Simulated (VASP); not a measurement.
# TeAs (Fm-3m) in VASP: notebook, part 2 of 3

VASP 6.6.1. Earlier steps stand in the parts before.

## 3. Single point, PBEsol+D3(BJ) (24.80 Å³/atom)

Contents of INCAR:

```
PREC     = Accurate       # precision mode
ENCUT    = 520            # plane-wave cutoff, eV
EDIFF    = 1E-7           # SCF threshold, eV
ISMEAR   = 0              # smearing method
SIGMA    = 0.1            # smearing width, eV
LREAL    = F              # projectors in reciprocal space
LASPH    = T              # aspherical terms in the spheres
NELM     = 100            # most SCF steps
ALGO     = Normal         # electronic algorithm
ISIF     = 2              # what is computed and relaxed
LWAVE    = F              # write WAVECAR
LCHARG   = F              # write CHGCAR
GGA      = PS             # functional
IVDW     = 12             # dispersion correction
NBANDS   = 12             # bands
```

Contents of KPOINTS:

```
regular mesh
0
Gamma
  12 12 12
```

Contents of POSCAR:

```
TeAs
1.0
    0.0000000000      2.9160315311      2.9160315311
    2.9160315311      0.0000000000      2.9160315311
    2.9160315311      2.9160315311      0.0000000000
Te As
1 1
Direct
    0.5000000000      0.5000000000      0.5000000000
    0.0000000000      0.0000000000      0.0000000000
```

Potentials or basis: VASP PAW PBE potentials, release 64 (Te, As).

Started as:

```
cat potpaw_PBE.64/Te/POTCAR potpaw_PBE.64/As/POTCAR > POTCAR
mpirun -np 1 vasp_std > vasp.out
```

OUTCAR:

```text
PREC = Accurate
   ENCUT = 520
   EDIFF = 1E-7
   ISMEAR = 0
   LREAL = F
   LASPH = T
   NELM = 100
   ISIF = 2
   GGA = PS
   IVDW = 12
 IVDW          = 12

 ion  position               nearest neighbor table
   1  0.500  0.500  0.500-   2 2.92   2 2.92   2 2.92   2 2.92   2 2.92   2 2.92
   2  0.000  0.000  0.000-   1 2.92   1 2.92   1 2.92   1 2.92   1 2.92   1 2.92

  LATTYP: Found a face centered cubic cell.
 ALAT       =     5.8320630622

  Lattice vectors:

 A1 = (   0.0000000000,   2.9160315311,   2.9160315311)
 A2 = (   2.9160315311,   0.0000000000,   2.9160315311)
 A3 = (   2.9160315311,   2.9160315311,   0.0000000000)

Analysis of symmetry for initial positions (statically):
=====================================================================
 Subroutine PRICEL returns:
 Original cell was already a primitive cell.

 Routine SETGRP: Setting up the symmetry group for a
 face centered cubic supercell.

 Subroutine GETGRP returns: Found 48 space group operations
 (whereof 48 operations were pure point group operations)
 out of a pool of 48 trial point group operations.

The static configuration has the point symmetry O_h .

Analysis of symmetry for dynamics (positions and initial velocities):
=====================================================================
 Subroutine PRICEL returns:
 Original cell was already a primitive cell.

 Routine SETGRP: Setting up the symmetry group for a
 face centered cubic supercell.

 Subroutine GETGRP returns: Found 48 space group operations
 (whereof 48 operations were pure point group operations)
 out of a pool of 48 trial point group operations.

The dynamic configuration has the point symmetry O_h .

 Subroutine INISYM returns: Found 48 space group operations
 (whereof 48 operations are pure point group operations),
 and found     1 'primitive' translations

----------------------------------------------------------------------------------------

                                     Primitive cell

  volume of cell :      49.5914

  direct lattice vectors                    reciprocal lattice vectors
     0.000000000  2.916031531  2.916031531    -0.171465910  0.171465910  0.171465910
     2.916031531  0.000000000  2.916031531     0.171465910 -0.171465910  0.171465910
     2.916031531  2.916031531  0.000000000     0.171465910  0.171465910 -0.171465910

  length of vectors
     4.123891340  4.123891340  4.123891340     0.296987668  0.296987668  0.296987668

  position of ions in fractional coordinates (direct lattice)
     0.500000000  0.500000000  0.500000000
     0.000000000  0.000000000  0.000000000

  ion indices of the primitive-cell ions
   primitive index   ion index
                 1           1
                 2           2

----------------------------------------------------------------------------------------

 KPOINTS: regular mesh

Automatic generation of k-mesh.
 Grid dimensions read from file:
 generate k-points for:   12   12   12

[... 23 lines left out ...]
  0.250000  0.000000  0.000000      8.000000
  0.333333  0.000000  0.000000      8.000000
  0.416667  0.000000  0.000000      8.000000
[... 16 lines left out ...]
  0.500000  0.166667  0.000000     24.000000
 -0.416667  0.166667  0.000000     24.000000
 [... further k-points ...]
   k-points           NKPTS =     72   k-points in BZ     NKDIM =     72   number of bands    NBANDS=     12
   number of dos      NEDOS =    301   number of ions     NIONS =      2
   total plane-waves  NPLWV =  32768
   dimension x,y,z NGX =    32 NGY =   32 NGZ =   32
   dimension x,y,z NGXF=    64 NGYF=   64 NGZF=   64
   ions per type =               1   1
   NGX,Y,Z   is equivalent  to a cutoff of  12.90, 12.90, 12.90 a.u.
   NGXF,Y,Z  is equivalent  to a cutoff of  25.80, 25.80, 25.80 a.u.
 SYSTEM =  unknown system
   PREC   = accura    normal or accurate (medium, high low for compatibility)
   ISTART =      0    job   : 0-new  1-cont  2-samecut
   ICHARG =      2    charge: 1-file 2-atom 10-const
   ISPIN  =      1    spin polarized calculation?
   LNONCOLLINEAR =      F non collinear calculations
   LSORBIT =      F    spin-orbit coupling
   LASPH  =      T    aspherical Exc in radial PAW
   ENCUT  =  520.0 eV  38.22 Ry    6.18 a.u.   7.67  7.67  7.67*2*pi/ulx,y,z
   NELM   =    100;   NELMIN=  2; NELMDL= -5     # of ELM steps
   EDIFF  = 0.1E-06   stopping-criterion for ELM
   LREAL  =      F    real-space projection
   EDIFFG = 0.1E-05   stopping-criterion for IOM
   NSW    =      0    number of steps for IOM
   IBRION =     -1    ionic relax: 0-MD 1-quasi-New 2-CG
   NFREE  =      0    steps in history (QN), initial steepest desc. (CG)
   ISIF   =      2    stress and relaxation
   ISYM   =      2    0-nonsym 1-usesym 2-fastsym
   POTIM  = 0.5000    time-step for ionic-motion
   TEBEG  =    0.0;   TEEND  =   0.0 temperature during run
   PSTRESS=    0.0 pullay stress
   NELECT =      11.0000    total number of electrons
   NUPDOWN=      -1.0000    fix difference up-down
   EMIN   =  10.00;   EMAX   =-10.00  energy-range for DOS
   EFERMI =   0.00;   METHOD = LEGACY
   ISMEAR =     0;   SIGMA  =   0.10  broadening in eV -4-tet -1-fermi 0-gaus
   EFERMI_NEDOS =   21; number of points for ismear=-14 and -15
   IALGO  =     38    algorithm
   IMIX   =      4    mixing-type and parameters
     AMIX     =   0.40;   BMIX     =  1.00
     AMIX_MAG =   1.60;   BMIX_MAG =  1.00
  volume/ion in A,a.u.               =      24.80       167.33
  Fermi-wavevector in a.u.,A,eV,Ry     =   0.990992  1.872703 13.361809  0.982065
  Thomas-Fermi vector in A             =   2.122702
   LORBIT       =      0    0 simple, 1 ext, 2 COOP (PROOUT), +10 PAW based schemes
   GGA     = PS    functional components
   LHFCALC =     F    Hartree Fock is set to
   AEXX    =    0.0000 exact exchange contribution
   IVDW    =    12    specifies the selected vdW correction
   LEPSILON=     F    determine dielectric tensor
   LRPA    =     F    only Hartree local field effects (RPA)
 non-spin polarized calculation
 Gauss-broadening in eV      SIGMA  =   0.10
  energy-cutoff  :      520.00
  volume of cell :       49.59
 maximum number of plane-waves:      1363
   NGX = 15   NGY = 15   NGZ = 15

 number of electron      10.9999999 magnetization

 Free energy of the ion-electron system (eV)
  ---------------------------------------------------
  ext. energy  EPLUGINS =         0.00000000
  ---------------------------------------------------
  free energy    TOTEN  =        -8.50096165 eV

  energy without entropy =       -8.49571514  energy(sigma->0) =       -8.49833839

 E-fermi :   6.9032     XC(G=0): -10.1441

 val. band max:        6.8721444402   @ k =   0.5000   0.0833   0.0000
 cond. band min:       6.9296187373   @ k =   0.4167   0.1667   0.0833
 fundamental gap:      0.0574742971
 Fermi energy:         6.9031937772

 k-point     1 :       0.0000    0.0000    0.0000
  band No.  band energies     occupation
      1      -7.7192      2.00000
      2       0.1639      2.00000
      3       4.2301      2.00000
      4       4.2301      2.00000
      5       4.2301      2.00000
      6       9.3778      0.00000
      7       9.3778      0.00000
      8       9.3778      0.00000
      9      11.7297      0.00000
     10      11.7297      0.00000
     11      11.7297      0.00000
     12      13.9169      0.00000
[... 331 lines left out ...]
 k-point    24 :      -0.4167    0.1667    0.0000
  band No.  band energies     occupation
      1      -5.1079      2.00000
      2      -4.3493      2.00000
      3       2.4452      2.00000
      4       4.0540      2.00000
      5       4.3952      2.00000
      6       6.9582      0.43624
      7       7.5369      0.00000
      8       9.3480      0.00000
      9      13.8936      0.00000
     10      14.2996      0.00000
     11      15.3226      0.00000
     12      18.1565      0.00000

 [... further k-points ...]

------------------------ aborting loop because EDIFF is reached ----------------------------------------

 Edisp (eV)   -0.86078

 E8    (eV) :    -0.5708

  FORCE on cell =-STRESS in cart. coord.  units (eV):
  Direction    XX          YY          ZZ          XY          YZ          ZX
  --------------------------------------------------------------------------------------
  -------------------------------------------------------------------------------------
  Total      -0.64340    -0.64340    -0.64340    -0.00000     0.00000     0.00000
  in kB     -20.78677   -20.78677   -20.78677    -0.00000     0.00000     0.00000
  external pressure =      -20.79 kB  Pullay stress =        0.00 kB

 VOLUME and BASIS-vectors are now :
 -----------------------------------------------------------------------------
  energy-cutoff  :      520.00
  volume of cell :       49.59
      direct lattice vectors                 reciprocal lattice vectors
     0.000000000  2.916031531  2.916031531    -0.171465910  0.171465910  0.171465910
     2.916031531  0.000000000  2.916031531     0.171465910 -0.171465910  0.171465910
     2.916031531  2.916031531  0.000000000     0.171465910  0.171465910 -0.171465910

 POSITION                                       TOTAL-FORCE (eV/Angst)
 -----------------------------------------------------------------------------------
      2.91603      2.91603      2.91603         0.000000      0.000000      0.000000
      0.00000      0.00000      0.00000         0.000000     -0.000000     -0.000000
 -----------------------------------------------------------------------------------
    total drift:                                0.000000     -0.000000     -0.000000

  FREE ENERGIE OF THE ION-ELECTRON SYSTEM (eV)
  ---------------------------------------------------
  free  energy   TOTEN  =        -9.3617393870 eV

  energy  without entropy=       -9.3564928761  energy(sigma->0) =       -9.35911613
```

Run time: 13 s. Hardware: 1 thread of Intel Xeon 6975P-C (Granite Rapids), shared host; peak memory 0.2 GiB.

What came out:

```
Free energy                : -9.3617 eV
Pressure                   : -2.1 GPa
Band gap on the k mesh     : zero (an odd number of electrons leaves a band half filled)
Dispersion energy per atom : -0.430 eV
```

Levels at points of the mesh, in eV from the Fermi level:
```tsv
k point	band 3	band 4	band 5	band 6	band 7	band 8
(0.00, 0.00, 0.00)	-2.67	-2.67	-2.67	2.47	2.47	2.47
(0.50, 0.00, 0.00)	-1.77	-1.77	-1.31	-1.31	-1.25	-0.50
(0.50, 0.50, 0.00)	-6.84	-4.66	-4.66	1.89	4.37	4.37
```

Caveat: the cell differs from its parent crystal (volume scaled by 1.03); the PAW data sets were made with another functional, which shifts forces and pressure a little; spin-orbit coupling is left out, which moves the levels of the heavy elements.

## 4. Single point, PBEsol+D3(BJ) (25.52 Å³/atom)

Contents of INCAR:

```
SYSTEM = TeAs
  ALGO = Normal
  EDIFF = 1E-6
  ENCUT = 520
  GGA = PS
  ISIF = 2
  ISMEAR = 0
  IVDW = 12
  LASPH = .TRUE.
  LCHARG = .TRUE.
  LELF = .TRUE.
  LREAL = .FALSE.
  LVHAR = .TRUE.
  LWAVE = .FALSE.
  NBANDS = 12
  NELM = 100
  PREC = Accurate
  SIGMA = 0.1
```

Contents of KPOINTS:

```
k-points
0
G
  12 12 12
  0 0 0
```

Contents of POSCAR:

```
TeAs
1.0
    0.0000000000      2.9440720160      2.9440720160
    2.9440720160      0.0000000000      2.9440720160
    2.9440720160      2.9440720160      0.0000000000
Te As
1 1
Direct
    0.5000000000      0.5000000000      0.5000000000
    0.0000000000      0.0000000000      0.0000000000
```

Potentials or basis: VASP PAW PBE potentials, release 64 (Te, As).

Started as:

```
cat potpaw_PBE.64/Te/POTCAR potpaw_PBE.64/As/POTCAR > POTCAR
mpirun -np 1 vasp_std > vasp.out
```

OUTCAR:

```text
SYSTEM = TeAs
   EDIFF = 1E-6
   ENCUT = 520
   GGA = PS
   ISIF = 2
   ISMEAR = 0
   IVDW = 12
   LASPH = .TRUE.
   LREAL = .FALSE.
   NELM = 100
   PREC = Accurate
 IVDW          = 12

 ion  position               nearest neighbor table
   1  0.500  0.500  0.500-   2 2.94   2 2.94   2 2.94   2 2.94   2 2.94   2 2.94
   2  0.000  0.000  0.000-   1 2.94   1 2.94   1 2.94   1 2.94   1 2.94   1 2.94

  LATTYP: Found a face centered cubic cell.
 ALAT       =     5.8881440320

  Lattice vectors:

 A1 = (   0.0000000000,   2.9440720160,   2.9440720160)
 A2 = (   2.9440720160,   0.0000000000,   2.9440720160)
 A3 = (   2.9440720160,   2.9440720160,   0.0000000000)

[... 544 lines left out ...]

 Edisp (eV)   -0.83621

 E8    (eV) :    -0.5545

  FORCE on cell =-STRESS in cart. coord.  units (eV):
  Direction    XX          YY          ZZ          XY          YZ          ZX
  --------------------------------------------------------------------------------------
  -------------------------------------------------------------------------------------
  Total      -1.26033    -1.26033    -1.26033     0.00000     0.00000    -0.00000
  in kB     -39.56576   -39.56576   -39.56576     0.00000     0.00000    -0.00000
  external pressure =      -39.57 kB  Pullay stress =        0.00 kB

 VOLUME and BASIS-vectors are now :
 -----------------------------------------------------------------------------
  energy-cutoff  :      520.00
  volume of cell :       51.04
      direct lattice vectors                 reciprocal lattice vectors
     0.000000000  2.944072016  2.944072016    -0.169832802  0.169832802  0.169832802
     2.944072016  0.000000000  2.944072016     0.169832802 -0.169832802  0.169832802
     2.944072016  2.944072016  0.000000000     0.169832802  0.169832802 -0.169832802

 POSITION                                       TOTAL-FORCE (eV/Angst)
 -----------------------------------------------------------------------------------
      2.94407      2.94407      2.94407         0.000000      0.000000      0.000000
      0.00000      0.00000      0.00000         0.000000      0.000000     -0.000000
 -----------------------------------------------------------------------------------
    total drift:                                0.000000     -0.000000     -0.000000

  FREE ENERGIE OF THE ION-ELECTRON SYSTEM (eV)
  ---------------------------------------------------
  free  energy   TOTEN  =        -9.3342821365 eV

  energy  without entropy=       -9.3292950079  energy(sigma->0) =       -9.33178857
```

OSZICAR:

```text
N       E                     dE             d eps       ncg     rms          rms(c)
DAV:   1     0.285142319305E+02    0.28514E+02   -0.42359E+03  1728   0.722E+02
DAV:   2    -0.692640165258E+01   -0.35441E+02   -0.33719E+02  2408   0.112E+02
DAV:   3    -0.850433884356E+01   -0.15779E+01   -0.15543E+01  2200   0.231E+01
DAV:   4    -0.851892185549E+01   -0.14583E-01   -0.14581E-01  2004   0.272E+00
DAV:   5    -0.851913043246E+01   -0.20858E-03   -0.20857E-03  2180   0.341E-01    0.828E+00
DAV:   6    -0.849862505226E+01    0.20505E-01   -0.81669E-02  1912   0.103E+00    0.499E+00
DAV:   7    -0.849848730712E+01    0.13775E-03   -0.18934E-02  2108   0.646E-01    0.995E-01
DAV:   8    -0.849806323456E+01    0.42407E-03   -0.37777E-03  1908   0.278E-01    0.185E-01
DAV:   9    -0.849807116720E+01   -0.79326E-05   -0.26434E-04  2144   0.106E-01    0.478E-02
DAV:  10    -0.849807044649E+01    0.72071E-06   -0.67188E-06  2020   0.172E-02
   1 F= -.93342821E+01 E0= -.93317886E+01  d E =-.498713E-02
```

stdout:

```text
POSCAR found type information on POSCAR TeAs
 POSCAR found :  2 types and       2 ions
 scaLAPACK will be used
 -----------------------------------------------------------------------------
|                                                                             |
|                                                                             |
|     You enforced a specific xc type in the INCAR file but a different       |
|     I HOPE YOU KNOW WHAT YOU ARE DOING!                                     |
|                                                                             |
 -----------------------------------------------------------------------------

 LDA part: xc-table for (Slater+PW92), standard interpolation
 POSCAR, INCAR and KPOINTS ok, starting setup
 FFT: planning ... GRIDC
 FFT: planning ... GRID_SOFT
 FFT: planning ... GRID
 WAVECAR not read
 entering main loop
```

It took 11 s on 1 thread of Intel Xeon 6975P-C (Granite Rapids), shared host; peak memory 0.21 GiB.

Results:

* Free energy: -9.3343 eV
* Pressure: -4.0 GPa
* Band gap on the k mesh: zero (an odd number of electrons leaves a band half filled)
* Dispersion energy per atom: -0.418 eV

Caveat: the cell differs from its parent crystal (volume scaled by 1.06); the PAW data sets were made with another functional, which shifts forces and pressure a little; spin-orbit coupling is left out, which moves the levels of the heavy elements.

## 5. Single point, PBEsol+D3(BJ) (26.48 Å³/atom)

Contents of INCAR:

```
SYSTEM = TeAs
PREC = Accurate ; ENCUT = 520
EDIFF = 1E-6 ; ISMEAR = 0
SIGMA = 0.1 ; LREAL = .False.
LASPH = .True. ; NELM = 100
ALGO = Normal ; ISIF = 2
LWAVE = .False. ; LCHARG = .False.
GGA = PS ; IVDW = 12
NBANDS = 12
```

Contents of KPOINTS:

```
Automatic mesh
0
Gamma
  12 12 12
  0 0 0
```

Contents of POSCAR:

```
TeAs
1.0
    0.0000000000      2.9806480791      2.9806480791
    2.9806480791      0.0000000000      2.9806480791
    2.9806480791      2.9806480791      0.0000000000
Te As
1 1
Direct
    0.5000000000      0.5000000000      0.5000000000
    0.0000000000      0.0000000000      0.0000000000
```

Started as:

```
cat potpaw_PBE.64/Te/POTCAR potpaw_PBE.64/As/POTCAR > POTCAR
mpirun -np 1 vasp_std > vasp.out
```

Wall time 12 s (1 thread of Intel Xeon 6975P-C (Granite Rapids), shared host); peak memory 0.21 GiB.

It converged, with:

- Free energy: -9.2738 eV
- Pressure: -6.0 GPa
- Band gap on the k mesh: zero (an odd number of electrons leaves a band half filled)
- Dispersion energy per atom: -0.403 eV

Levels at points of the mesh, in eV from the Fermi level:
```tsv
k point	band 2	band 3	band 4	band 5	band 6	band 7	band 8	band 9
(0.00, 0.00, 0.00)	-7.06	-2.49	-2.49	-2.49	2.32	2.32	2.32	4.99
(0.50, 0.00, 0.00)	-11.19	-1.63	-1.63	-1.28	-1.15	-1.15	-0.54	8.30
(0.50, 0.50, 0.00)	-9.47	-6.32	-4.31	-4.31	2.21	4.02	4.02	5.62
```

Caveat: the cell differs from its parent crystal (volume scaled by 1.10); the PAW data sets were made with another functional, which shifts forces and pressure a little; spin-orbit coupling is left out, which moves the levels of the heavy elements.

(Part 2 of 3 ends here.)
